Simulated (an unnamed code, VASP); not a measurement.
# RbBr in two plane-wave programs

One calculation is typed for both programs; each brings its own data sets and cutoff. How far apart do they land?

Main program and level: unnamed code; plane waves, with VASP 6.6.1 beside it; single point at PBEsol.

The database entry behind the starting cell differs from later determinations by our own check (about 0.5 % short), so it need not match the best structure at ambient conditions.

## Step 1: The structure

The structure is cubic, space group Fm-3m (No. 225). Conventional cell: a = 6.854 Å, b = 6.854 Å, c = 6.854 Å, α = 90.00°, β = 90.00°, γ = 90.00°. Nearest to Rb lie 6 Br at 3.43 Å. Br has 6 Rb at 3.43 Å nearest. Farther neighbours and most contacts between anions are not listed.

Coordinates:

```
Rb Br
1.0
     0.00000    3.42700    3.42700
     3.42700    0.00000    3.42700
     3.42700    3.42700    0.00000
Rb Br
1 1
Direct
  0.00000 0.00000 0.00000
  0.50000 0.50000 0.50000
```

## Step 2: VASP: single point, PBEsol

A single point gives forces, pressure and levels at one fixed geometry, so differences don't come from the geometry; what else differs is listed under the comparison.

Lines of VASP's logs that name or quote its potential files are left out.

Input file INCAR:

```
SYSTEM = RbBr
PREC = Accurate
ENCUT = 400
EDIFF = 1E-05
NELM = 100
ISMEAR = 0
SIGMA = 0.05
LREAL = .FALSE.
ALGO = Normal
GGA = PS
NBANDS = 14
LORBIT = 11
LWAVE = .FALSE.
LCHARG = .FALSE.
KPAR = 4
```

Input file POSCAR:

```
RbBr
1.0
    0.0000000000      3.4270000000      3.4270000000
    3.4270000000      0.0000000000      3.4270000000
    3.4270000000      3.4270000000      0.0000000000
Rb Br
1 1
Direct
    0.0000000000      0.0000000000      0.0000000000
    0.5000000000      0.5000000000      0.5000000000
```

Input file KPOINTS:

```
Automatic mesh
0
Gamma
6 6 6
0 0 0
```

Potentials, in the order of the species: Rb_sv and Br (PBE family, release 64).

Launch:

```sh
mpirun -np 4 vasp_std
```

Numbers of over 12 decimals in the logs are rounded to 6 here.

The program printed:

```text
[banner, memory and clock lines left out]
running    4 mpi-ranks, on    1 nodes
 distrk:  each k-point on    1 cores,    4 groups
 distr:  one band on    1 cores,    1 groups

 POSCAR found type information on POSCAR RbBr
 POSCAR found :  2 types and       2 ions
|                                                                             |
|               ----> ADVICE to this user running VASP <----                  |
|                                                                             |
|     You enforced a specific xc type in the INCAR file but a different       |
|     [... a line on the potential file left out ...]
|     I HOPE YOU KNOW WHAT YOU ARE DOING!                                     |
|                                                                             |

 LDA part: xc-table for (Slater+PW92), standard interpolation
 POSCAR, INCAR and KPOINTS ok, starting setup
 FFT: planning ... GRIDC
 FFT: planning ... GRID_SOFT
 FFT: planning ... GRID
 WAVECAR not read
 entering main loop
       N       E                     dE             d eps       ncg     rms          rms(c)
DAV:   1     0.758969978537E+02    0.75897E+02   -0.56485E+03   448   0.785E+02
DAV:   2    -0.148275628920E+01   -0.77380E+02   -0.72937E+02   646   0.159E+02
DAV:   3    -0.644103629376E+01   -0.49583E+01   -0.49373E+01   580   0.422E+01
DAV:   4    -0.655883622242E+01   -0.11780E+00   -0.11778E+00   642   0.645E+00
DAV:   5    -0.655962727005E+01   -0.79105E-03   -0.79103E-03   598   0.537E-01    0.273E+00
DAV:   6    -0.636116189368E+01    0.19847E+00   -0.26842E-01   544   0.243E+00    0.180E+00
DAV:   7    -0.634450927133E+01    0.16653E-01   -0.11539E-01   568   0.169E+00    0.910E-01
DAV:   8    -0.635425998168E+01   -0.97507E-02   -0.12909E-02   510   0.670E-01    0.931E-02
DAV:   9    -0.635473917596E+01   -0.47919E-03   -0.73761E-04   588   0.136E-01    0.592E-02
DAV:  10    -0.635509994211E+01   -0.36077E-03   -0.43106E-04   478   0.117E-01    0.174E-02
DAV:  11    -0.635510703810E+01   -0.70960E-05   -0.31184E-05   580   0.305E-02
   1 F= -.63551070E+01 E0= -.63551070E+01  d E =-.415282E-13
```

Parts of OUTCAR (step 2):

```text
ion  position               nearest neighbor table
   1  0.000  0.000  0.000-   2 3.43   2 3.43   2 3.43   2 3.43   2 3.43   2 3.43
   2  0.500  0.500  0.500-   1 3.43   1 3.43   1 3.43   1 3.43   1 3.43   1 3.43

  LATTYP: Found a face centered cubic cell.
 ALAT       =     6.8540000000

 Subroutine GETGRP returns: Found 48 space group operations
 (whereof 48 operations were pure point group operations)

The static configuration has the point symmetry O_h .

 Found     16 irreducible k-points:

   k-points           NKPTS =     16   k-points in BZ     NKDIM =     16   number of bands    NBANDS=     14

   dimension x,y,z NGX =    32 NGY =   32 NGZ =   32
   dimension x,y,z NGXF=    64 NGYF=   64 NGZF=   64

   ENCUT  =  400.0 eV  29.40 Ry    5.42 a.u.   7.90  7.90  7.90*2*pi/ulx,y,z

   NELECT =      16.0000    total number of electrons

 k-points in reciprocal lattice and weights: Automatic mesh
   0.00000000  0.00000000  0.00000000       0.005
   0.16666667  0.00000000  0.00000000       0.037
   0.33333333  0.00000000  0.00000000       0.037
   0.50000000  0.00000000  0.00000000       0.019
   0.16666667  0.16666667  0.00000000       0.028
   0.33333333  0.16666667  0.00000000       0.111
   0.50000000  0.16666667  0.00000000       0.111
  -0.33333333  0.16666667  0.00000000       0.111
  -0.16666667  0.16666667  0.00000000       0.056
[...]
-0.33333333  0.33333333  0.16666667       0.111
  -0.33333333  0.50000000  0.16666667       0.056

 average (electrostatic) potential at core
       1 -38.3346       2 -64.7962

 E-fermi :  -1.6079

 k-point     1 :       0.0000    0.0000    0.0000
  band No.  band energies     occupation
    ...
      4     -10.2880      2.00000
      5     -10.2880      2.00000
      6      -1.8475      2.00000
      7      -1.8475      2.00000
      8      -1.8475      2.00000
      9       2.3636      0.00000
     10       5.3546      0.00000
     11       5.3546      0.00000
     12       5.3546      0.00000
     13       6.2460      0.00000
    ...

 k-point     2 :       0.1667    0.0000    0.0000
  band No.  band energies     occupation
    ...
      4     -10.2900      2.00000
      5     -10.2766      2.00000
      6      -2.1629      2.00000
      7      -1.9448      2.00000
      8      -1.9448      2.00000
      9       3.0127      0.00000
     10       5.2063      0.00000
     11       5.6852      0.00000
     12       5.6852      0.00000
     13       6.6558      0.00000
    ...

 k-point     3 :       0.3333    0.0000    0.0000
  band No.  band energies     occupation
    ...
      4     -10.2939      2.00000
      5     -10.2539      2.00000
      6      -2.6574      2.00000
      7      -2.1265      2.00000
      8      -2.1265      2.00000
      9       4.2628      0.00000
     10       5.3510      0.00000
     11       6.6060      0.00000
     12       6.6060      0.00000
     13       7.6763      0.00000
    ...

  Total       -0.0051330     -0.0051330     -0.0051330      0.0000000     -0.0000000      0.0000000
  in kB       -0.1021663     -0.1021663     -0.1021663      0.0000000     -0.0000000      0.0000000
  external PRESSURE =      -0.1021663 kB  Pullay stress =       0.0000000 kB

  energy-cutoff  :      400.00
  volume of cell :       80.50
      direct lattice vectors                 reciprocal lattice vectors
     0.000000000  3.427000000  3.427000000    -0.145900204  0.145900204  0.145900204
     3.427000000  0.000000000  3.427000000     0.145900204 -0.145900204  0.145900204
     3.427000000  3.427000000  0.000000000     0.145900204  0.145900204 -0.145900204

 POSITION                                       TOTAL-FORCE (eV/Angst)
 -----------------------------------------------------------------------------------
      0.00000      0.00000      0.00000        -0.000000     -0.000000     -0.000000
      3.42700      3.42700      3.42700         0.000000      0.000000      0.000000
 -----------------------------------------------------------------------------------
    total drift:                                0.000000     -0.000000     -0.000000

  FREE ENERGIE OF THE ION-ELECTRON SYSTEM (eV)
  ---------------------------------------------------
  free  energy   TOTEN  =        -6.3551070381 eV

  energy  without entropy=       -6.3551070381  energy(sigma->0) =       -6.35510704

 total charge
# of ion       s       p       d       tot
------------------------------------------
    1        1.938   5.354   0.024   7.316
    2        1.592   3.279   0.001   4.872
--------------------------------------------------
tot          3.530   8.633   0.025  12.188

[... 3 further parts left out ...]
```

The run ends at a pressure of -0.01 GPa.

## Step 3: unnamed code: single point, PBEsol

The unnamed code runs on its default PAW (the set named soft_2) files.

The same cell, functional, mesh and smearing now go to the unnamed code, which takes its cutoff from its data sets.

Input file input.yaml:

```yaml
crystal:
  lattice:
    - [0.0, 3.427, 3.427]
    - [3.427, 0.0, 3.427]
    - [3.427, 3.427, 0.0]
  atoms:
    - { symbol: Rb, position: [0.0, 0.0, 0.0] }
    - { symbol: Br, position: [0.5, 0.5, 0.5] }
hamiltonian:
  xc: pbesol
  pseudopotentials: { kind: paw }
kpoints:
  mp_grid: { grid: [6, 6, 6] }
scf:
  occupations: { method: gaussian, width: 0.05 }
  n_extra_bands: 4
output:
  forces: true
  stress: true
  eigenvalues: true
```

Launch:

```sh
dft run input.yaml --threads 2 --pin off --max-ram 4608MiB --backend cpu --events-out ev --progress --plain --runs-dir out
```

The program printed:

```text
scf.n_extra_bands = 4 over 8 filled bands (N_el = 16.0): the run solves 12 bands
Engine: dft, x86_64-unknown-linux-gnu
Pseudopotentials: kind: paw
Pseudopotential: Rb, paw, valence charge 9, recommended cutoff 420 eV (normal), Rb.paw
Pseudopotential: Br, paw, valence charge 7, recommended cutoff 420 eV (normal), Br.paw
Functional definition: PBEsol
  exchange = pbesol_x
  correlation = pbesol_c
Crystal: 2 atoms, lattice volume = 80.496 Å³
Basis set: ecut = 420 eV, 1591 PW (Γ), exchange–correlation on 72×72×72 points (8 copies of the dense FFT grid, shifted against one another)
Bands: 12, of which v1, the nominal top of the filled ones, is band 8 counted from 1 (7 counted from 0)
Symmetry: 48 space group operations
Space group: Fm-3m (ITA 225), of the structure as read, at distance tolerance 4.3e-5 Å
k-points: 16 of 216
Non-local potential: Rb, projectors of the file, l = 0: 3, l = 1: 2, l = 2: 2
Non-local potential: Br, projectors of the file, l = 0: 2, l = 1: 2, l = 2: 2
PAW form: soft (Blöchl's): semilocal exchange-correlation on the pseudo side does not see the compensation charge
PAW frozen core: Rb, regenerated for the run's functional, and the local potential with it (the file was generated under x = pbe(κ = 0.804, μ = 0.219515), c = pbe(β = 0.066725))
PAW frozen core: Br, regenerated for the run's functional, and the local potential with it (the file was generated under x = pbe(κ = 0.804, μ = 0.219515), c = pbe(β = 0.066725))
PAW one-centre angular grid: Rb, 110 points (default); XC on 64 Gauss nodes
PAW one-centre angular grid: Br, 110 points (default); XC on 64 Gauss nodes
Initial density: superposition of atomic densities (neutral atoms: chi_scale 0, normalization atom), corrected by the library's trained network
Initial wavefunctions: pseudopotential atomic-orbital guess
Functional: x = pbesol(κ = 0.804, μ = 0.123457), c = pbesol(β = 0.046)
SCF iter   1: F=—  HF=-5956.950253 eV  |F-HF|=—  |Δ(HF+E_count)|=         —  Δρ=1.43e-3  dr2=2.51e-3  ethr=1.77e-3  ⟨swp⟩=8.1  Hψ=1366  notcnv=0
preconditioner: auto → none  [insulator: Δε(μ)=4.187 eV  Ē_g=13.226 eV  σ=0.050 eV  W_gap=1.00  n_scr=14 (ndim 8)  ℏωp=15.5 eV  f_vac=0.082  D(μ)=0.00/eV (n_scr^D=0)  ε∞_Penn≈2.4]
SCF iter   2: F=—  HF=-5956.949976 eV  |F-HF|=—  |Δ(HF+E_count)|=   2.78e-4  Δρ=6.19e-4  dr2=1.74e-4  ethr=1.57e-5  ⟨swp⟩=2.4  Hψ=424  notcnv=0
SCF iter   3: F=—  HF=-5956.950026 eV  |F-HF|=—  |Δ(HF+E_count)|=   5.01e-5  Δρ=2.38e-4  dr2=3.01e-5  ethr=1.09e-6  ⟨swp⟩=2.1  Hψ=254  notcnv=0
SCF iter   4: F=—  HF=-5956.950043 eV  |F-HF|=—  |Δ(HF+E_count)|=   1.72e-5  Δρ=1.39e-5  dr2=9.48e-8  ethr=1.88e-7  ⟨swp⟩=2.6  Hψ=290  notcnv=0
iter 5 did not close the SCF: its close was put off for the readings that it lacked (scf_convergence_deferred on its scf_iter line)
SCF iter   5: F=-5956.950043 eV  HF=-5956.950043 eV  |F-HF|=1.08e-8  |Δ(HF+E_count)|=   1.38e-7  Δρ=4.20e-6  dr2=4.68e-9  ethr=5.93e-10  ⟨swp⟩=2.2  Hψ=324  notcnv=0
SCF iter   6: F=-5956.950043 eV  HF=-5956.950043 eV  |F-HF|=1.73e-11  |Δ(HF+E_count)|=   1.26e-8  Δρ=4.59e-7  dr2=5.47e-11  ethr=2.93e-11  ⟨swp⟩=2.9  Hψ=843  notcnv=0
SCF 1 converged in 6 iterations: F = -5956.950043 eV  dr2 = 5.47e-11
  greatest PAW one-centre occupation: 0.973 electrons in one spin orbital (limit 2), on the Rb atom at site 0 (counted from 0), in its partial waves of l = 0
SCF converged after 6 iterations
Free energy (F): -5956.950043 eV
Harris-Foulkes:  -5956.950043 eV  (|F-HF|=1.73e-11)
Internal energy: -5956.950043 eV  (E = F + TS)
E sigma→0 (E₀):  -5956.950043 eV
Fermi energy:    3.230451 eV
--- Per-component energies (eV) ---
  E_band       = -108.374045
  E_kinetic    = 327.090226
  E_local      = -801.065644  (includes V_loc(G=0)·N_el)
  E_nonlocal   = 245.156993
  E_hartree    = 205.685288
  E_xc         = -391.678330
  E_vxc        = -241.227868  (∫ρ·V_xc dr)
  E_paw        = -4772.015067  (= ΣΔE_a)
  E_vpaw       = -49.698359  (= ΣTr[D̂ρ^β])
  E_aug_tail   = -0.000001  (compensation charges beyond the density's cutoff)
  E_ewald      = -770.339449
  E_core_change = 0.215941  (= ΣΔE_core)
  E_smearing   = -0.000000  (= −TS)
  E_closure    = -0.000000  (closes the sum)
  Σ components = -5956.950043   (vs F -5956.950043, Δ=0.00e0)
--- Forces (eV/Å), atoms counted from 1 ---
  atom   1  Rb    -0.00000000    -0.00000000     0.00000000
  atom   2  Br     0.00000000    -0.00000000     0.00000000
  max |Σ_I F_I| component: 2.79e-30 eV/Å
--- Stress (GPa, compression-positive) ---
       -0.057281       0.000000      -0.000000
        0.000000      -0.057281       0.000000
       -0.000000       0.000000      -0.057281
  P = ⅓ Tr σ = -0.0573 GPa (-0.573 kbar)
--- Band table (eV; the first three rows and the last of 16) ---
  k-point 0: bands = [... 4 lower, -7.3142, 1.1230, 1.1230, 1.1230, 5.3372, 8.3301, 8.3301, 8.3301]
  k-point 1: bands = [... 4 lower, -7.3028, 0.8086, 1.0263, 1.0263, 5.9864, 8.1805, 8.6596, 8.6596]
  k-point 2: bands = [... 4 lower, -7.2803, 0.3156, 0.8458, 0.8458, 7.2374, 8.3246, 9.5778, 9.5778]
  k-point 15: bands = [... 4 lower, -7.3196, 0.6972, 0.7014, 0.8543, 7.3281, 8.8887, 8.9948, 9.9882]
```

Wall time 1.8 s (2 threads of AMD EPYC 7B13 (Zen 3), shared host); peak memory 0.38 GiB.

The run ends at a pressure of -0.06 GPa.

## Step 4: Differences

Known differences besides the PAW data sets themselves: the cutoff is 420 eV in the unnamed code and 400 eV in VASP; the unnamed code makes its cores anew for this functional, VASP keeps those of its PBE data sets; VASP leaves aspherical gradient terms in its spheres out (LASPH is not set), the unnamed code keeps them. Total energies have different zeros and are not compared.

Compared:

```tsv
quantity	unnamed code	VASP	difference
pressure (GPa)	-0.06	-0.01	-0.05
gap on the k mesh (eV)	4.214	4.211	+0.003
```

## Step 5: Summary of results

```yaml
difference_in_gap_on_the_k_mesh_single_point_pbesol: 0.0031 eV
```

**Reading.** The difference in gap on the k mesh is 0.0031 eV (single point, PBEsol), within the 0.08 eV picked in this series as the mark of a large difference. Differences of this kind measure data sets and numerical settings, not the functional's error against experiment.

[Lines on the potential files, build, host, timing and source positions are cut from VASP's logs without a mark.]

[Logs are printed without paths, hosts, clocks, repeated set-up lines and the standing remarks that a program may print on its own settings, such as how far it seeks lower states.]

[Hosts, paths, dates, database ids (printed as entryN), source tags and the programs' standing remarks are cut or masked in the printed files.]
